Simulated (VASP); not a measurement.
Here is a VASP 6.6.1 calculation.

Contents of INCAR:

```
PREC = Accurate ; ENCUT = 520
EDIFF = 1E-7 ; ISMEAR = -1
SIGMA = 0.05 ; LREAL = False
LASPH = True ; NELM = 150
ALGO = Normal ; ISIF = 2
LWAVE = False ; LCHARG = True
ISPIN = 2 ; MAGMOM = 5 1 1 1 0 0
LORBIT = 11 ; LMAXMIX = 6
GGA = PE ; LELF = True
LVHAR = True ; NBANDS = 45
```

KPOINTS

```
Automatic mesh
0
Gamma
  6 6 9
```

The input POSCAR:

```
SmB2Ru3
1.0
    5.5360000000      0.0000000000      0.0000000000
   -2.7680000000      4.7943166354      0.0000000000
    0.0000000000      0.0000000000      2.9970000000
Sm Ru B
1 3 2
Direct
    0.0000000000      0.0000000000      0.0000000000
    0.0000000000      0.5000000000      0.5000000000
    0.5000000000      0.5000000000      0.5000000000
    0.5000000000      0.0000000000      0.5000000000
    0.6666666667      0.3333333333      0.0000000000
    0.3333333333      0.6666666667      0.0000000000
```

Potentials or basis: VASP PAW PBE potentials, release 64 (Sm, Ru_pv, B).

Run with:

```console
$ cat potpaw_PBE.64/Sm/POTCAR potpaw_PBE.64/Ru_pv/POTCAR potpaw_PBE.64/B/POTCAR > POTCAR
$ mpirun -np 1 vasp_std > vasp.out
```

What does it give for the pressure?

2.0 GPa.

Estimate the site moments.

Sm +5.28; Ru -0.26; B +0.01 μB.

Stress tensor (GPa, compression positive):
```
2.99 0.00 0.00
0.00 2.99 0.00
0.00 0.00 0.05
```

Caveat: the magnetic or orbital state may not be the lowest. The state reached can hang on the start; a lower one may exist.

The PBE single point behind this (6 atoms in its input) needed 18 min of wall time on one MPI rank of Intel Xeon Platinum 8488C (Sapphire Rapids). The host was shared with other jobs, which can slow a run.
